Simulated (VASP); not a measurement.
# LaBiSe2O (P4/nmm) in VASP: notebook

The runs below take LaBiSe2O through single point, with PBEsol+D3(BJ), LDA, BLYP+D3(BJ).

Program: VASP 6.6.1. These are calculated values, not measurements. Logs are shortened: lines on timing, memory, paths and dates and some standing lists are left out, and cuts for length are marked.

**1. The cell of the first run**

Symmetry: P4/nmm, No. 129, tetragonal system. The conventional cell has a = 4.064 Å, b = 4.064 Å, c = 14.174 Å, α = 90.00°, β = 90.00°, γ = 90.00°. Within 3.3 Å of La (site symmetry 4mm) lie 4 O at 2.36 Å and 4 Se at 3.22 Å. Within 3.4 Å of Bi (site symmetry 4mm) lie 6 Se at 2.61 to 3.35 Å. Se (site symmetry 4mm) has 1 Bi at 2.61 Å and 4 La at 3.22 Å and 4 O at 3.34 Å within 3.4 Å. Se (site symmetry 4mm) has 5 Bi at 2.89 to 3.35 Å within 3.8 Å. Within 3.1 Å of O (site symmetry -4m2) lie 4 La at 2.36 Å and 4 O at 2.87 Å.

**2. Single point, PBEsol+D3(BJ)**

Input file INCAR:

```
PREC = Accurate ; ENCUT = 520
EDIFF = 1E-6 ; ISMEAR = 0
SIGMA = 0.01 ; LREAL = False
LASPH = True ; NELM = 100
ALGO = Normal ; ISIF = 2
LWAVE = False ; LCHARG = False
GGA = PS ; IVDW = 12
NBANDS = 55
```

Input file KPOINTS:

```
regular mesh
0
Gamma
  3 3 1
```

Input file POSCAR:

```
LaBiSe2O
1.0
    4.0637783597      0.0000000000      0.0000000000
    0.0000000000      4.0637783597      0.0000000000
    0.0000000000      0.0000000000     14.1738375031
La Bi Se O
2 2 4 2
Direct
    0.0000000000      0.5000000000      0.9146893907
    0.5000000000      0.0000000000      0.0853106093
    0.0000000000      0.5000000000      0.3710594730
    0.5000000000      0.0000000000      0.6289405270
    0.0000000000      0.5000000000      0.1870853993
    0.5000000000      0.0000000000      0.8129146007
    0.0000000000      0.5000000000      0.6073934490
    0.5000000000      0.0000000000      0.3926065510
    0.0000000000      0.0000000000      0.0000000000
    0.5000000000      0.5000000000      0.0000000000
```

Potentials or basis: VASP PAW PBE potentials, release 64 (La, Bi_d, Se, O).

Run with:

```bash
> cat potpaw_PBE.64/La/POTCAR potpaw_PBE.64/Bi_d/POTCAR potpaw_PBE.64/Se/POTCAR potpaw_PBE.64/O/POTCAR > POTCAR
> mpirun -np 1 vasp_std > vasp.out
```

OUTCAR:

```text
PREC = Accurate
   ENCUT = 520
   EDIFF = 1E-6
   ISMEAR = 0
   LREAL = False
   LASPH = True
   NELM = 100
   ISIF = 2
   GGA = PS
   IVDW = 12
 IVDW          = 12

 ion  position               nearest neighbor table
   1  0.000  0.500  0.915-   9 2.36  10 2.36   9 2.36  10 2.36   6 3.22   6 3.22   6 3.22   6 3.22

   2  0.500  0.000  0.085-   9 2.36  10 2.36  10 2.36   9 2.36   5 3.22   5 3.22   5 3.22   5 3.22

   3  0.000  0.500  0.371-   5 2.61   8 2.89   8 2.89   8 2.89   8 2.89   7 3.35
   4  0.500  0.000  0.629-   6 2.61   7 2.89   7 2.89   7 2.89   7 2.89   8 3.35
   5  0.000  0.500  0.187-   3 2.61   2 3.22   2 3.22   2 3.22   2 3.22
   6  0.500  0.000  0.813-   4 2.61   1 3.22   1 3.22   1 3.22   1 3.22
   7  0.000  0.500  0.607-   4 2.89   4 2.89   4 2.89   4 2.89   3 3.35
   8  0.500  0.000  0.393-   3 2.89   3 2.89   3 2.89   3 2.89   4 3.35
   9  0.000  0.000  0.000-   1 2.36   2 2.36   1 2.36   2 2.36
  10  0.500  0.500  0.000-   1 2.36   2 2.36   2 2.36   1 2.36

  LATTYP: Found a simple tetragonal cell.
 ALAT       =     4.0637783597
 C/A-ratio  =     3.4878470843

  Lattice vectors:

 A1 = (   4.0637783597,   0.0000000000,   0.0000000000)
 A2 = (   0.0000000000,   4.0637783597,   0.0000000000)
 A3 = (   0.0000000000,   0.0000000000,  14.1738375031)

Analysis of symmetry for initial positions (statically):
=====================================================================
 Subroutine PRICEL returns:
 Original cell was already a primitive cell.

 Routine SETGRP: Setting up the symmetry group for a
 simple tetragonal supercell.

 Subroutine GETGRP returns: Found 16 space group operations
 (whereof  8 operations were pure point group operations)
 out of a pool of 16 trial point group operations.

The static configuration has the point symmetry D_2d.
 The point group associated with its full space group is D_4h.

Analysis of symmetry for dynamics (positions and initial velocities):
=====================================================================
 Subroutine PRICEL returns:
 Original cell was already a primitive cell.

 Routine SETGRP: Setting up the symmetry group for a
 simple tetragonal supercell.

 Subroutine GETGRP returns: Found 16 space group operations
 (whereof  8 operations were pure point group operations)
 out of a pool of 16 trial point group operations.

The dynamic configuration has the point symmetry D_2d.
 The point group associated with its full space group is D_4h.

 Subroutine INISYM returns: Found 16 space group operations
 (whereof  8 operations are pure point group operations),
 and found     1 'primitive' translations

----------------------------------------------------------------------------------------

                                     Primitive cell

  volume of cell :     234.0709

  direct lattice vectors                    reciprocal lattice vectors
     4.063778360  0.000000000  0.000000000     0.246076413  0.000000000  0.000000000
     0.000000000  4.063778360  0.000000000     0.000000000  0.246076413  0.000000000
     0.000000000  0.000000000 14.173837503     0.000000000  0.000000000  0.070552523

  length of vectors
     4.063778360  4.063778360 14.173837503     0.246076413  0.246076413  0.070552523

  position of ions in fractional coordinates (direct lattice)
     0.000000000  0.500000000  0.914689391
     0.500000000  0.000000000  0.085310609
     0.000000000  0.500000000  0.371059473
     0.500000000  0.000000000  0.628940527
     0.000000000  0.500000000  0.187085399
     0.500000000  0.000000000  0.812914601
     0.000000000  0.500000000  0.607393449
     0.500000000  0.000000000  0.392606551
     0.000000000  0.000000000  0.000000000
     0.500000000  0.500000000  0.000000000

  ion indices of the primitive-cell ions
   primitive index   ion index
                 1           1
                 2           2
                 3           3
                 4           4
                 5           5
                 6           6
                 7           7
                 8           8
                 9           9
                10          10

----------------------------------------------------------------------------------------

 KPOINTS: regular mesh

Automatic generation of k-mesh.
 Grid dimensions read from file:
 generate k-points for:    3    3    1

 Generating k-lattice:

  Cartesian coordinates                     Fractional coordinates (reciprocal lattice)
     0.082025471  0.000000000  0.000000000     0.333333333  0.000000000  0.000000000
     0.000000000  0.082025471  0.000000000     0.000000000  0.333333333  0.000000000
     0.000000000  0.000000000  0.070552523     0.000000000  0.000000000  1.000000000

  Length of vectors
     0.082025471  0.082025471  0.070552523

  Shift w.r.t. Gamma in fractional coordinates (k-lattice)
     0.000000000  0.000000000  0.000000000

 Subroutine IBZKPT returns following result:
 ===========================================

 Found      3 irreducible k-points:

 Following reciprocal coordinates:
            Coordinates               Weight
  0.000000  0.000000  0.000000      1.000000
  0.333333  0.000000  0.000000      4.000000
  0.333333  0.333333  0.000000      4.000000
   k-points           NKPTS =      3   k-points in BZ     NKDIM =      3   number of bands    NBANDS=     55
   number of dos      NEDOS =    301   number of ions     NIONS =     10
   total plane-waves  NPLWV =  97200
   dimension x,y,z NGX =    30 NGY =   30 NGZ =  108
   dimension x,y,z NGXF=    60 NGYF=   60 NGZF=  216
   ions per type =               2   2   4   2
   NGX,Y,Z   is equivalent  to a cutoff of  12.27, 12.27, 12.67 a.u.
   NGXF,Y,Z  is equivalent  to a cutoff of  24.55, 24.55, 25.33 a.u.
 SYSTEM =  unknown system
   PREC   = accura    normal or accurate (medium, high low for compatibility)
   ISTART =      0    job   : 0-new  1-cont  2-samecut
   ICHARG =      2    charge: 1-file 2-atom 10-const
   ISPIN  =      1    spin polarized calculation?
   LNONCOLLINEAR =      F non collinear calculations
   LSORBIT =      F    spin-orbit coupling
   LASPH  =      T    aspherical Exc in radial PAW
   ENCUT  =  520.0 eV  38.22 Ry    6.18 a.u.   7.56  7.56 26.35*2*pi/ulx,y,z
   NELM   =    100;   NELMIN=  2; NELMDL= -5     # of ELM steps
   EDIFF  = 0.1E-05   stopping-criterion for ELM
   LREAL  =      F    real-space projection
   EDIFFG = 0.1E-04   stopping-criterion for IOM
   NSW    =      0    number of steps for IOM
   IBRION =     -1    ionic relax: 0-MD 1-quasi-New 2-CG
   NFREE  =      0    steps in history (QN), initial steepest desc. (CG)
   ISIF   =      2    stress and relaxation
   ISYM   =      2    0-nonsym 1-usesym 2-fastsym
   POTIM  = 0.5000    time-step for ionic-motion
   TEBEG  =    0.0;   TEEND  =   0.0 temperature during run
   PSTRESS=    0.0 pullay stress
   NELECT =      88.0000    total number of electrons
   NUPDOWN=      -1.0000    fix difference up-down
   EMIN   =  10.00;   EMAX   =-10.00  energy-range for DOS
   EFERMI =   0.00;   METHOD = LEGACY
   ISMEAR =     0;   SIGMA  =   0.01  broadening in eV -4-tet -1-fermi 0-gaus
   EFERMI_NEDOS =   21; number of points for ismear=-14 and -15
   IALGO  =     38    algorithm
   IMIX   =      4    mixing-type and parameters
     AMIX     =   0.40;   BMIX     =  1.00
     AMIX_MAG =   1.60;   BMIX_MAG =  1.00
  volume/ion in A,a.u.               =      23.41       157.96
  Fermi-wavevector in a.u.,A,eV,Ry     =   1.181553  2.232812 18.994653  1.396068
  Thomas-Fermi vector in A             =   2.317824
   LORBIT       =      0    0 simple, 1 ext, 2 COOP (PROOUT), +10 PAW based schemes
   GGA     = PS    functional components
   LHFCALC =     F    Hartree Fock is set to
   AEXX    =    0.0000 exact exchange contribution
   IVDW    =    12    specifies the selected vdW correction
   LEPSILON=     F    determine dielectric tensor
   LRPA    =     F    only Hartree local field effects (RPA)
 non-spin polarized calculation
 Gauss-broadening in eV      SIGMA  =   0.01
  energy-cutoff  :      520.00
  volume of cell :      234.07
 maximum number of plane-waves:      6333
 NGX is ok and might be reduce to    30
   NGX = 15   NGY = 15   NGZ = 53

 number of electron      87.9999998 magnetization

 Free energy of the ion-electron system (eV)
  ---------------------------------------------------
  ext. energy  EPLUGINS =         0.00000000
  ---------------------------------------------------
  free energy    TOTEN  =       -62.75679421 eV

  energy without entropy =      -62.75679421  energy(sigma->0) =      -62.75679421

 E-fermi :   5.5378     XC(G=0): -10.0880

 val. band max:        5.4258809270   @ k =   0.0000   0.0000   0.0000
 cond. band min:       6.7217322604   @ k =   0.3333   0.0000   0.0000
 fundamental gap:      1.2958513334
 Fermi energy:         5.5378294824

 k-point     1 :       0.0000    0.0000    0.0000
  band No.  band energies     occupation
      1     -25.2051      2.00000
      2     -24.9681      2.00000
      3     -17.4871      2.00000
      4     -17.4861      2.00000
      5     -17.4677      2.00000
      6     -17.4668      2.00000
[... 47 lines left out ...]
     54       9.9191      0.00000
     55       9.9212      0.00000

 k-point     2 :       0.3333    0.0000    0.0000
  band No.  band energies     occupation
      1     -25.1083      2.00000
      2     -24.9883      2.00000
      3     -17.4809      2.00000
      4     -17.4805      2.00000
      5     -17.4716      2.00000
      6     -17.4710      2.00000
[... 47 lines left out ...]
     54       9.6631      0.00000
     55       9.8604      0.00000

 k-point     3 :       0.3333    0.3333    0.0000
  band No.  band energies     occupation
      1     -25.0401      2.00000
      2     -24.9793      2.00000
      3     -17.5020      2.00000
      4     -17.5019      2.00000
      5     -17.4497      2.00000
      6     -17.4494      2.00000
[... 47 lines left out ...]
     54       9.8116      0.00000
     55       9.9330      0.00000

------------------------ aborting loop because EDIFF is reached ----------------------------------------

 Edisp (eV)   -3.61471

 E8    (eV) :    -2.5069

  FORCE on cell =-STRESS in cart. coord.  units (eV):
  Direction    XX          YY          ZZ          XY          YZ          ZX
  --------------------------------------------------------------------------------------
  -------------------------------------------------------------------------------------
  Total       0.00376     0.00376     0.05565     0.00000    -0.00000     0.00000
  in kB       0.02576     0.02576     0.38092     0.00000    -0.00000     0.00000
  external pressure =        0.14 kB  Pullay stress =        0.00 kB

 VOLUME and BASIS-vectors are now :
 -----------------------------------------------------------------------------
  energy-cutoff  :      520.00
  volume of cell :      234.07
      direct lattice vectors                 reciprocal lattice vectors
     4.063778360  0.000000000  0.000000000     0.246076413  0.000000000  0.000000000
     0.000000000  4.063778360  0.000000000     0.000000000  0.246076413  0.000000000
     0.000000000  0.000000000 14.173837503     0.000000000  0.000000000  0.070552523

 POSITION                                       TOTAL-FORCE (eV/Angst)
 -----------------------------------------------------------------------------------
      0.00000      2.03189     12.96466         0.000000     -0.000000      0.015618
      2.03189      0.00000      1.20918         0.000000     -0.000000     -0.015618
      0.00000      2.03189      5.25934         0.000000      0.000000      0.021777
      2.03189      0.00000      8.91450        -0.000000     -0.000000     -0.021777
      0.00000      2.03189      2.65172         0.000000     -0.000000     -0.024890
      2.03189      0.00000     11.52212         0.000000     -0.000000      0.024890
      0.00000      2.03189      8.60910         0.000000     -0.000000      0.003128
      2.03189      0.00000      5.56474        -0.000000     -0.000000     -0.003128
      0.00000      0.00000      0.00000         0.000000      0.000000      0.000000
      2.03189      2.03189      0.00000         0.000000     -0.000000      0.000000
 -----------------------------------------------------------------------------------
    total drift:                                0.000000      0.000000      0.000000

  FREE ENERGIE OF THE ION-ELECTRON SYSTEM (eV)
  ---------------------------------------------------
  free  energy   TOTEN  =       -66.3715028682 eV

  energy  without entropy=      -66.3715028682  energy(sigma->0) =      -66.37150287
```

Run time: 47 s. Hardware: 1 thread of AMD EPYC 9R45 (Zen 5), shared host; peak memory 0.3 GiB.

What came out:

* Free energy: -66.3715 eV
* Pressure: 0.0 GPa
* Largest force: 0.025 eV/Å
* Band gap on the k mesh: 1.30 eV (least direct gap 1.69 eV)
* Dispersion energy per atom: -0.361 eV

Forces in eV/Å, atoms in the order of the input:
```
La   0.000  0.000  0.016
La   0.000  0.000 -0.016
Bi   0.000  0.000  0.022
Bi   0.000  0.000 -0.022
Se   0.000  0.000 -0.025
Se   0.000  0.000  0.025
Se   0.000  0.000  0.003
Se   0.000  0.000 -0.003
O    0.000  0.000  0.000
O    0.000  0.000  0.000
```

Caveat: the k points lie up to 0.52 Å⁻¹ apart; the PAW data sets were made with another functional, which shifts forces and pressure a little; spin-orbit coupling is left out, which moves the levels of the heavy elements; an odd mesh through Γ misses points on the zone boundary, where band edges can lie.

**3. Single point, LDA**

This run uses another cell than the first one, of 23.70 Å³/atom.

Input file INCAR:

```
SYSTEM = LaBiSe2O
ALGO = Normal
EDIFF = 1E-6
ENCUT = 520
ISIF = 2
ISMEAR = 0
LASPH = .True.
LCHARG = .False.
LREAL = .False.
LWAVE = .False.
NBANDS = 55
NELM = 60
PREC = Accurate
SIGMA = 0.01
```

Input file KPOINTS:

```
k-points
0
Gamma
  3 3 1
  0 0 0
```

Input file POSCAR:

```
LaBiSe2O
1.0
    4.0690792370      0.0000000000      0.0000000000
    0.0000000000      4.0690792370      0.0000000000
    0.0000000000      0.0000000000     14.3119843194
La Bi Se O
2 2 4 2
Direct
    0.0000000000      0.5000000000      0.9161892888
    0.5000000000      0.0000000000      0.0838107112
    0.0000000000      0.5000000000      0.3689574086
    0.5000000000      0.0000000000      0.6310425914
    0.0000000000      0.5000000000      0.1865156790
    0.5000000000      0.0000000000      0.8134843210
    0.0000000000      0.5000000000      0.6074031880
    0.5000000000      0.0000000000      0.3925968120
    0.0000000000      0.0000000000      0.0000000000
    0.5000000000      0.5000000000      0.0000000000
```

Potentials or basis: VASP PAW LDA potentials, release 64 (La, Bi_d, Se, O).

Run with:

```bash
> cat potpaw_LDA.64/La/POTCAR potpaw_LDA.64/Bi_d/POTCAR potpaw_LDA.64/Se/POTCAR potpaw_LDA.64/O/POTCAR > POTCAR
> mpirun -np 1 vasp_std > vasp.out
```

Wall time 39 s (1 thread of AMD EPYC 9R45 (Zen 5), shared host); peak memory 0.23 GiB.

The run converged. Its results:

```
Free energy            : -66.1655 eV
Pressure               : 0.1 GPa
Largest force          : 0.036 eV/Å
Band gap on the k mesh : 1.33 eV (least direct gap 1.70 eV)
```

Forces in eV/Å, atoms in the order of the input:
```
La   0.000  0.000 -0.008
La   0.000  0.000  0.008
Bi   0.000  0.000  0.036
Bi   0.000  0.000 -0.036
Se   0.000  0.000 -0.035
Se   0.000  0.000  0.035
Se   0.000  0.000  0.003
Se   0.000  0.000 -0.003
O    0.000  0.000  0.000
O    0.000  0.000  0.000
```

Levels at points of the mesh, in eV from the valence-band top:
| k point | band 42 | band 43 | band 44 | band 45 | band 46 | band 47 |
| --- | --- | --- | --- | --- | --- | --- |
| (0.00, 0.00, 0.00) | -0.34 | 0.00 | 0.00 | 3.03 | 3.07 | 3.37 |

Caveat: the k points lie up to 0.51 Å⁻¹ apart; spin-orbit coupling is left out, which moves the levels of the heavy elements; an odd mesh through Γ misses points on the zone boundary, where band edges can lie.

**4. Single point, BLYP+D3(BJ)**

This run uses another cell than the first one, of 24.68 Å³/atom.

Input file INCAR:

```
  PREC = Accurate
  ENCUT = 520
  EDIFF = 1E-7
  ISMEAR = 0
  SIGMA = 0.01
  LREAL = F
  LASPH = T
  NELM = 80
  ALGO = Normal
  ISIF = 2
  LWAVE = F
  LCHARG = T
  GGA = B5
  ALDAX = 1.0
  AGGAX = 1.0
  AGGAC = 1.0
  ALDAC = 0.0
  IVDW = 12
  VDW_S6 = 1.0
  VDW_S8 = 2.6996
  VDW_A1 = 0.4298
  VDW_A2 = 4.2359
  LELF = T
  LVHAR = T
  NBANDS = 55
```

Input file KPOINTS:

```
regular mesh
0
Gamma
  3 3 1
```

Input file POSCAR:

```
LaBiSe2O
1.0
    4.1329907452      0.0000000000      0.0000000000
    0.0000000000      4.1329907452      0.0000000000
    0.0000000000      0.0000000000     14.4467648087
La Bi Se O
2 2 4 2
Direct
    0.0000000000      0.5000000000      0.9147707522
    0.5000000000      0.0000000000      0.0852292478
    0.0000000000      0.5000000000      0.3718238121
    0.5000000000      0.0000000000      0.6281761879
    0.0000000000      0.5000000000      0.1893378942
    0.5000000000      0.0000000000      0.8106621058
    0.0000000000      0.5000000000      0.6070595259
    0.5000000000      0.0000000000      0.3929404741
    0.0000000000      0.0000000000      0.0000000000
    0.5000000000      0.5000000000      0.0000000000
```

Potentials or basis: VASP PAW PBE potentials, release 64 (La, Bi_d, Se, O).

Run with:

```bash
> cat potpaw_PBE.64/La/POTCAR potpaw_PBE.64/Bi_d/POTCAR potpaw_PBE.64/Se/POTCAR potpaw_PBE.64/O/POTCAR > POTCAR
> mpirun -np 1 vasp_std > vasp.out
```

It took 3.7 min on 1 thread of AMD EPYC 9R45 (Zen 5), shared host; peak memory 0.32 GiB.

The run converged. Its results:

* Free energy: -61.9009 eV
* Pressure: 0.1 GPa
* Largest force: 0.037 eV/Å
* Band gap on the k mesh: 1.36 eV (least direct gap 1.69 eV)
* Dispersion energy per atom: -0.815 eV

Forces in eV/Å, atoms in the order of the input:
```
La   0.000  0.000  0.014
La   0.000  0.000 -0.014
Bi   0.000  0.000  0.031
Bi   0.000  0.000 -0.031
Se   0.000  0.000 -0.037
Se   0.000  0.000  0.037
Se   0.000  0.000  0.001
Se   0.000  0.000 -0.001
O    0.000  0.000  0.000
O    0.000  0.000  0.000
```

Levels at points of the mesh, in eV from the valence-band top:
| k point | band 42 | band 43 | band 44 | band 45 | band 46 | band 47 |
| --- | --- | --- | --- | --- | --- | --- |
| (0.00, 0.00, 0.00) | -0.31 | 0.00 | 0.00 | 3.15 | 3.18 | 3.45 |

Caveat: the k points lie up to 0.51 Å⁻¹ apart; the PAW data sets were made with another functional, which shifts forces and pressure a little; spin-orbit coupling is left out, which moves the levels of the heavy elements; an odd mesh through Γ misses points on the zone boundary, where band edges can lie.

**5. Summary**

```tsv
level	potentials or basis	cell	gap on the mesh (eV)	pressure (GPa)	largest force (eV/Å)
PBEsol+D3(BJ)	VASP PAW PBE potentials, release 64 (La, Bi_d, Se, O)	a = 4.064, b = 4.064, c = 14.174 Å, 10 atoms, atomic positions A	1.30	0.0	0.02
LDA	VASP PAW LDA potentials, release 64 (La, Bi_d, Se, O)	a = 4.069, b = 4.069, c = 14.312 Å, 10 atoms, atomic positions B	1.33	0.1	0.04
BLYP+D3(BJ)	VASP PAW PBE potentials, release 64 (La, Bi_d, Se, O)	a = 4.133, b = 4.133, c = 14.447 Å, 10 atoms, atomic positions C	1.36	0.1	0.04
```

Alike in all rows: task single point; no spin polarisation; k mesh 3 × 3 × 1; cutoff (eV) 520; smearing gaussian 0.01 eV.

Caveats: all runs use coarse meshes; spin-orbit coupling is left out, which moves the levels of the heavy elements; an odd mesh through Γ misses points on the zone boundary, where band edges can lie; the PAW data sets were made with another functional, which shifts forces and pressure a little (at least some runs).

Total energies depend on the potentials used, so only differences within one code and one set of settings carry meaning.
